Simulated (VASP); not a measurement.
Write the native input for VASP 6.6.1 that does the following.

| Property | Result |
| --- | --- |
| Task | relaxation of the atoms |
| Functional | revPBE |
| Potentials or basis | VASP PAW PBE potentials, release 64 (Ag, Zn) |
| Cutoff | 520 eV |
| k mesh | 8 × 8 × 1 |
| Occupations | fermi-dirac, width 0.05 eV |
| Spin | no spin polarisation |
| Dipole correction | yes |
| Atoms held fixed (from 0) | [0, 4, 1] |
| Further INCAR settings | ALGO = Fast; EDIFF = 1e-07; IBRION = 2; EDIFFG = -0.01; NSW = 60 |

The structure of Zn3Ag4 lies in POSCAR:

```
Zn3Ag4
1.0
    2.8722559075      0.0000000000      0.0000000000
    1.4357104461      2.4876875835      0.0000000000
    0.0000000000      0.0000000000     28.2526549104
Ag Zn
4 3
Selective dynamics
Direct
    0.3377031647      0.3377031647      0.2654617778  F F F
    0.3435403454      0.3435403454      0.4218205926  F F F
    0.3493775260      0.3493775260      0.5781794074  T T T
    0.3552147067      0.3552147067      0.7345382222  T T T
    0.6739752025      0.6739752025      0.3436408506  F F F
    0.6798123832      0.6798123832      0.4999996654  T T T
    0.6856495639      0.6856495639      0.6563584802  T T T
```

These files were run (other wordings do the same):

INCAR

```
SYSTEM = Zn3Ag4
  PREC = Accurate
  ENCUT = 520
  EDIFF = 1E-7
  ISMEAR = -1
  SIGMA = 0.05
  LREAL = .FALSE.
  LASPH = .TRUE.
  NELM = 80
  ALGO = Fast
  ISIF = 2
  LWAVE = .FALSE.
  LCHARG = .FALSE.
  LDIPOL = .TRUE.
  IDIPOL = 3
  DIPOL = 0.5 0.5 0.500
  GGA = RE
  IBRION = 2
  NSW = 60
  EDIFFG = -0.01
```

KPOINTS

```
regular mesh
0
G
  8 8 1
  0 0 0
```

Potentials or basis: VASP PAW PBE potentials, release 64 (Ag, Zn).

Command:

```bash
$ cat potpaw_PBE.64/Ag/POTCAR potpaw_PBE.64/Zn/POTCAR > POTCAR
$ mpirun -np 1 vasp_std > vasp.out
```

It gave:

```json
{
  "Energy gained by relaxing": "8.4 meV/atom",
  "Ionic steps": "19",
  "Band gap on the k mesh": "none (metal or under the smearing width)"
}
```

Run time: 46 min on 1 thread of Intel(R) Xeon(R) Platinum 8488C (Sapphire Rapids) (shared host), peak memory 0.47 GiB.
